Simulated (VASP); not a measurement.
# Zr7AsO16 (a cell with a defect) in VASP: notebook

The runs below take Zr7AsO16 (a cell with a defect) through single point, with PBE.

Program: VASP 6.6.1. These are calculated values, not measurements. Logs are shortened: lines on timing, memory, paths and dates and some standing lists are left out, and cuts for length are marked.

### 1 Starting point

The cell holds a defect, 24 atoms: a = 7.296 Å, b = 7.296 Å, c = 7.296 Å, α = 120.86°, β = 120.86°, γ = 88.51°.

### 2 Single point, PBE

Contents of INCAR:

```
SYSTEM = Zr7AsO16
PREC = Accurate
ENCUT = 520
EDIFF = 1E-7
ISMEAR = -1
SIGMA = 0.01
LREAL = Auto
LASPH = .TRUE.
NELM = 100
ALGO = Fast
ISIF = 2
LWAVE = .FALSE.
LCHARG = .FALSE.
GGA = PE
NBANDS = 110
NELECT = 184.0
```

Contents of KPOINTS:

```
regular mesh
0
G
  4 4 4
  0 0 0
```

Contents of POSCAR:

```
Zr7AsO16
1.0
   -3.6001684600      3.6001684600      5.2251560400
    3.6001684600     -3.6001684600      5.2251560400
    3.6001684600      3.6001684600     -5.2251560400
As Zr O
1 7 16
Direct
    0.0000000000      0.0000000000      0.0000000000
    0.5000000000      0.5000000000      0.0000000000
    0.5084803825      0.0084803825      0.5000000000
   -0.0084803825      0.4915196175      0.5000000000
    0.5040147563      0.4959852437      0.5000000000
   -0.0040147563      0.0040147563      0.5000000000
   -0.0040147563      0.4959852437     -0.0080295126
    0.5040147563      0.0040147563      0.0080295126
    0.4410167373      0.1504864477      0.2905302896
    0.9387836601      0.6480905418      0.2906931183
    0.8599561581      0.1504864477      0.7094697104
    0.3573974234      0.6480905418      0.7093068817
    0.6203919801      0.3915601239      0.2288318563
    0.1071121062      0.9054973109      0.2016147953
    0.1627282676      0.3915601239      0.7711681437
    0.7038825156      0.9054973109      0.7983852047
    0.3519094582      0.6426025766      0.2906931183
    0.8495135523      0.1400438419      0.2905302896
    0.8495135523      0.5589832627      0.7094697104
    0.3519094582      0.0612163399      0.7093068817
    0.0945026891      0.2961174844      0.2016147953
    0.6084398761      0.8372717324      0.2288318563
    0.6084398761      0.3796080199      0.7711681437
    0.0945026891      0.8928878938      0.7983852047
```

Potentials or basis: VASP PAW PBE potentials, release 64 (As, Zr_sv, O).

The run is started by

```bash
$ cat potpaw_PBE.64/As/POTCAR potpaw_PBE.64/Zr_sv/POTCAR potpaw_PBE.64/O/POTCAR > POTCAR
$ mpirun -np 1 vasp_std > vasp.out
```

OUTCAR:

```text
SYSTEM = Zr7AsO16
   PREC = Accurate
   ENCUT = 520
   EDIFF = 1E-7
   ISMEAR = -1
   LREAL = Auto
   LASPH = .TRUE.
   NELM = 100
   ISIF = 2
   GGA = PE
   NELECT = 184.0

 ion  position               nearest neighbor table
   1  0.000  0.000  0.000-  14 1.76  24 1.76  21 1.76  16 1.76
   2  0.500  0.500  0.000-  13 2.00  23 2.00  22 2.00  15 2.00  12 2.60  17 2.60  10 2.60  20 2.60
                             3 3.60   4 3.60   3 3.60   4 3.60   7 3.65   8 3.65   6 3.65   5 3.65
   3  0.508  0.008  0.500-  11 2.12   9 2.12  22 2.21  23 2.21  17 2.22  20 2.22  16 2.40  14 2.40
                             7 3.56   6 3.56   5 3.56   8 3.56   2 3.60   2 3.60   8 3.74   5 3.74
   4  0.992  0.492  0.500-  18 2.12  19 2.12  15 2.21  13 2.21  12 2.22  10 2.22  21 2.40  24 2.40
                             8 3.56   6 3.56   5 3.56   7 3.56   2 3.60   2 3.60   7 3.74   5 3.74
   5  0.504  0.496  0.500-   9 2.07  19 2.07  17 2.14  12 2.14  13 2.31  23 2.31  21 2.47  16 2.47
                             7 3.54   8 3.54   3 3.56   4 3.56   2 3.65   2 3.65   8 3.66   7 3.66
   6  0.996  0.004  0.500-  11 2.07  18 2.07  10 2.14  20 2.14  15 2.31  22 2.31  14 2.47  24 2.47
                             7 3.54   8 3.54   3 3.56   4 3.56   2 3.65   2 3.65   8 3.66   7 3.66
   7  0.996  0.496  0.992-  11 2.07  19 2.07  10 2.14  17 2.14  23 2.31  15 2.31  21 2.47  14 2.47
                             5 3.54   6 3.54   3 3.56   4 3.56   2 3.65   2 3.65   6 3.66   5 3.66
   8  0.504  0.004  0.008-   9 2.07  18 2.07  20 2.14  12 2.14  13 2.31  22 2.31  16 2.47  24 2.47
                             5 3.54   6 3.54   4 3.56   3 3.56   2 3.65   2 3.65   5 3.66   6 3.66
   9  0.441  0.150  0.291-   5 2.07   8 2.07   3 2.12
  10  0.939  0.648  0.291-   7 2.14   6 2.14   4 2.22   2 2.60
  11  0.860  0.150  0.709-   6 2.07   7 2.07   3 2.12
  12  0.357  0.648  0.709-   8 2.14   5 2.14   4 2.22   2 2.60
  13  0.620  0.392  0.229-   2 2.00   4 2.21   5 2.31   8 2.31
  14  0.107  0.905  0.202-   1 1.76   3 2.40   6 2.47   7 2.47
  15  0.163  0.392  0.771-   2 2.00   4 2.21   6 2.31   7 2.31
  16  0.704  0.905  0.798-   1 1.76   3 2.40   8 2.47   5 2.47
  17  0.352  0.643  0.291-   7 2.14   5 2.14   3 2.22   2 2.60
  18  0.850  0.140  0.291-   6 2.07   8 2.07   4 2.12
  19  0.850  0.559  0.709-   5 2.07   7 2.07   4 2.12
  20  0.352  0.061  0.709-   8 2.14   6 2.14   3 2.22   2 2.60
  21  0.095  0.296  0.202-   1 1.76   4 2.40   7 2.47   5 2.47
  22  0.608  0.837  0.229-   2 2.00   3 2.21   6 2.31   8 2.31
  23  0.608  0.380  0.771-   2 2.00   3 2.21   5 2.31   7 2.31
  24  0.095  0.893  0.798-   1 1.76   4 2.40   6 2.47   8 2.47

  LATTYP: Found a body centered tetragonal cell.
 ALAT       =     7.2003369200
 C/A-ratio  =     1.4513643175

  Lattice vectors:

 A1 = (  -3.6001684600,   3.6001684600,   5.2251560400)
 A2 = (   3.6001684600,  -3.6001684600,   5.2251560400)
 A3 = (   3.6001684600,   3.6001684600,  -5.2251560400)

Analysis of symmetry for initial positions (statically):
=====================================================================
 Subroutine PRICEL returns:
 Original cell was already a primitive cell.

 Routine SETGRP: Setting up the symmetry group for a
 body centered tetragonal supercell.

 Subroutine GETGRP returns: Found  8 space group operations
 (whereof  8 operations were pure point group operations)
 out of a pool of 16 trial point group operations.

The static configuration has the point symmetry D_2d.

Analysis of symmetry for dynamics (positions and initial velocities):
=====================================================================
 Subroutine PRICEL returns:
 Original cell was already a primitive cell.

 Routine SETGRP: Setting up the symmetry group for a
 body centered tetragonal supercell.

 Subroutine GETGRP returns: Found  8 space group operations
 (whereof  8 operations were pure point group operations)
 out of a pool of 16 trial point group operations.

The dynamic configuration has the point symmetry D_2d.

 Subroutine INISYM returns: Found  8 space group operations
 (whereof  8 operations are pure point group operations),
 and found     1 'primitive' translations

----------------------------------------------------------------------------------------

                                     Primitive cell

  volume of cell :     270.8974

  direct lattice vectors                    reciprocal lattice vectors
    -3.600168460  3.600168460  5.225156040     0.000000000  0.138882390  0.095690922
     3.600168460 -3.600168460  5.225156040     0.138882390  0.000000000  0.095690922
     3.600168460  3.600168460 -5.225156040     0.138882390  0.138882390  0.000000000

  length of vectors
     7.295524760  7.295524760  7.295524760     0.168656666  0.168656666  0.196409359

  position of ions in fractional coordinates (direct lattice)
[... 69 lines left out ...]

  Shift w.r.t. Gamma in fractional coordinates (k-lattice)
     0.000000000  0.000000000  0.000000000

 Subroutine IBZKPT returns following result:
 ===========================================

 Found     13 irreducible k-points:

 Following reciprocal coordinates:
            Coordinates               Weight
  0.000000  0.000000  0.000000      1.000000
  0.250000  0.000000  0.000000      8.000000
  0.500000  0.000000  0.000000      4.000000
  0.250000  0.250000  0.000000      8.000000
  0.500000  0.250000  0.000000     16.000000
 -0.250000  0.250000  0.000000      4.000000
  0.500000  0.500000  0.000000      2.000000
  0.250000  0.250000  0.250000      2.000000
 -0.250000  0.250000  0.250000      4.000000
  0.500000  0.500000  0.250000      4.000000
 -0.250000  0.500000  0.250000      8.000000
 -0.250000 -0.250000  0.250000      2.000000
  0.500000  0.500000  0.500000      1.000000
   k-points           NKPTS =     13   k-points in BZ     NKDIM =     13   number of bands    NBANDS=    110
   number of dos      NEDOS =    301   number of ions     NIONS =     24
   total plane-waves  NPLWV = 157464
   dimension x,y,z NGX =    54 NGY =   54 NGZ =   54
   dimension x,y,z NGXF=   108 NGYF=  108 NGZF=  108
   ions per type =               1   7  16
   NGX,Y,Z   is equivalent  to a cutoff of  12.31, 12.31, 12.31 a.u.
   NGXF,Y,Z  is equivalent  to a cutoff of  24.61, 24.61, 24.61 a.u.
 SYSTEM =  Zr7AsO16
   PREC   = accura    normal or accurate (medium, high low for compatibility)
   ISTART =      0    job   : 0-new  1-cont  2-samecut
   ICHARG =      2    charge: 1-file 2-atom 10-const
   ISPIN  =      1    spin polarized calculation?
   LNONCOLLINEAR =      F non collinear calculations
   LSORBIT =      F    spin-orbit coupling
   LASPH  =      T    aspherical Exc in radial PAW
   ENCUT  =  520.0 eV  38.22 Ry    6.18 a.u.  13.56 13.56 13.56*2*pi/ulx,y,z
   NELM   =    100;   NELMIN=  2; NELMDL= -5     # of ELM steps
   EDIFF  = 0.1E-06   stopping-criterion for ELM
   LREAL  =      T    real-space projection
   EDIFFG = 0.1E-05   stopping-criterion for IOM
   NSW    =      0    number of steps for IOM
   IBRION =     -1    ionic relax: 0-MD 1-quasi-New 2-CG
   NFREE  =      0    steps in history (QN), initial steepest desc. (CG)
   ISIF   =      2    stress and relaxation
   ISYM   =      2    0-nonsym 1-usesym 2-fastsym
   POTIM  = 0.5000    time-step for ionic-motion
   TEBEG  =    0.0;   TEEND  =   0.0 temperature during run
   PSTRESS=    0.0 pullay stress
   NELECT =     184.0000    total number of electrons
   NUPDOWN=      -1.0000    fix difference up-down
   EMIN   =  10.00;   EMAX   =-10.00  energy-range for DOS
   EFERMI =   0.00;   METHOD = LEGACY
   ISMEAR =    -1;   SIGMA  =   0.01  broadening in eV -4-tet -1-fermi 0-gaus
   EFERMI_NEDOS =   21; number of points for ismear=-14 and -15
   IALGO  =     68    algorithm
   IMIX   =      4    mixing-type and parameters
     AMIX     =   0.40;   BMIX     =  1.00
     AMIX_MAG =   1.60;   BMIX_MAG =  1.00
  volume/ion in A,a.u.               =      11.29        76.17
  Fermi-wavevector in a.u.,A,eV,Ry     =   1.439061  2.719431 28.176250  2.070896
  Thomas-Fermi vector in A             =   2.557958
   LORBIT       =      0    0 simple, 1 ext, 2 COOP (PROOUT), +10 PAW based schemes
   GGA     = PE    functional components
   LHFCALC =     F    Hartree Fock is set to
   AEXX    =    0.0000 exact exchange contribution
   IVDW    =     0    specifies the selected vdW correction
   LEPSILON=     F    determine dielectric tensor
   LRPA    =     F    only Hartree local field effects (RPA)
 non-spin polarized calculation
 RMM-DIIS sequential band-by-band and
  energy-cutoff  :      520.00
  volume of cell :      270.90
 maximum number of plane-waves:      7331
   NGX = 27   NGY = 27   NGZ = 27

 number of electron     183.9999994 magnetization

 Free energy of the ion-electron system (eV)
  ---------------------------------------------------
  ext. energy  EPLUGINS =         0.00000000
  ---------------------------------------------------
  free energy    TOTEN  =      -226.24458437 eV

  energy without entropy =     -226.24458437  energy(sigma->0) =     -226.24458437

 E-fermi :   6.3712     XC(G=0): -11.4805

 val. band max:        6.0369861601   @ k =   0.5000   0.5000   0.5000
 cond. band min:       9.8990342574   @ k =   0.2500   0.2500   0.2500
 fundamental gap:      3.8620480973
 Fermi energy:         6.3711638297

 k-point     1 :       0.0000    0.0000    0.0000
  band No.  band energies     occupation
      1     -41.6856      2.00000
      2     -41.6828      2.00000
      3     -41.5235      2.00000
      4     -41.5095      2.00000
      5     -41.5095      2.00000
      6     -41.4936      2.00000
[... 1380 lines left out ...]
    103      11.4839      0.00000
    104      11.4839      0.00000
 [bands above 104 left out]

------------------------ aborting loop because EDIFF is reached ----------------------------------------

  FORCE on cell =-STRESS in cart. coord.  units (eV):
  Direction    XX          YY          ZZ          XY          YZ          ZX
  --------------------------------------------------------------------------------------
  -------------------------------------------------------------------------------------
  Total       -7.1527604     -7.1527604    -15.1379410      0.0000000      0.0000000      0.0000000
  in kB      -42.3037979    -42.3037979    -89.5308047      0.0000000      0.0000000      0.0000000
  external PRESSURE =     -58.0461335 kB  Pullay stress =       0.0000000 kB

 VOLUME and BASIS-vectors are now :
 -----------------------------------------------------------------------------
  energy-cutoff  :      520.00
  volume of cell :      270.90
      direct lattice vectors                 reciprocal lattice vectors
    -3.600168460  3.600168460  5.225156040     0.000000000  0.138882390  0.095690922
     3.600168460 -3.600168460  5.225156040     0.138882390  0.000000000  0.095690922
     3.600168460  3.600168460 -5.225156040     0.138882390  0.138882390  0.000000000

 POSITION                                       TOTAL-FORCE (eV/Angst)
 -----------------------------------------------------------------------------------
      0.00000      0.00000      0.00000        -0.000000     -0.000000      0.000000
      0.00000      0.00000      5.22516        -0.000000     -0.000000     -0.000000
      0.00000      3.60017      0.08862        -0.000000     -0.000000     -0.046904
     -0.00000      3.60017      5.13653        -0.000000     -0.000000      0.046904
      1.77118      1.82899      2.61258         0.018993     -0.018993     -0.000000
     -1.77118      5.37135      2.61258        -0.018993      0.018993     -0.000000
[... 16 lines left out ...]
      1.95250      3.60017      1.13323        -0.029600     -0.000000      0.018703
      5.74864     -0.00000      0.98758        -0.192657     -0.000000      0.137977
 -----------------------------------------------------------------------------------
    total drift:                                0.000001     -0.000001     -0.000000

  FREE ENERGIE OF THE ION-ELECTRON SYSTEM (eV)
  ---------------------------------------------------
  free  energy   TOTEN  =      -226.2445843745 eV

  energy  without entropy=     -226.2445843745  energy(sigma->0) =     -226.24458437
```

It took 31 min on 1 thread of Intel Xeon 6975P-C (Granite Rapids), shared host; peak memory 0.55 GiB.

What came out:

| Quantity | Value |
| --- | --- |
| Free energy | -226.2446 eV |
| Largest force | 0.237 eV/Å |
| Band gap on the k mesh | 3.86 eV, indirect (least direct gap 3.95 eV) |

Forces on the atoms (eV/Å):
```
As   0.000  0.000  0.000
Zr   0.000  0.000  0.000
Zr   0.000  0.000 -0.047
Zr   0.000  0.000  0.047
Zr   0.019 -0.019  0.000
Zr  -0.019  0.019  0.000
Zr   0.019  0.019  0.000
Zr  -0.019 -0.019  0.000
O    0.000 -0.020 -0.005
O    0.000 -0.005 -0.019
O    0.000  0.020 -0.005
O    0.000  0.005 -0.019
O    0.000  0.030 -0.019
O    0.000  0.193 -0.138
O    0.000 -0.030 -0.019
O    0.000 -0.193 -0.138
O   -0.005  0.000  0.019
O   -0.020  0.000  0.005
O    0.020  0.000  0.005
O    0.005  0.000  0.019
O    0.193  0.000  0.138
O    0.030  0.000  0.019
O   -0.030  0.000  0.019
O   -0.193  0.000  0.138
```

Caveat: the cell carries a net charge on a neutralising background, which shifts energy and pressure; the cell is charged against a uniform background, so pressure and absolute levels hang on convention.

(Part 1 of 2 ends here.)
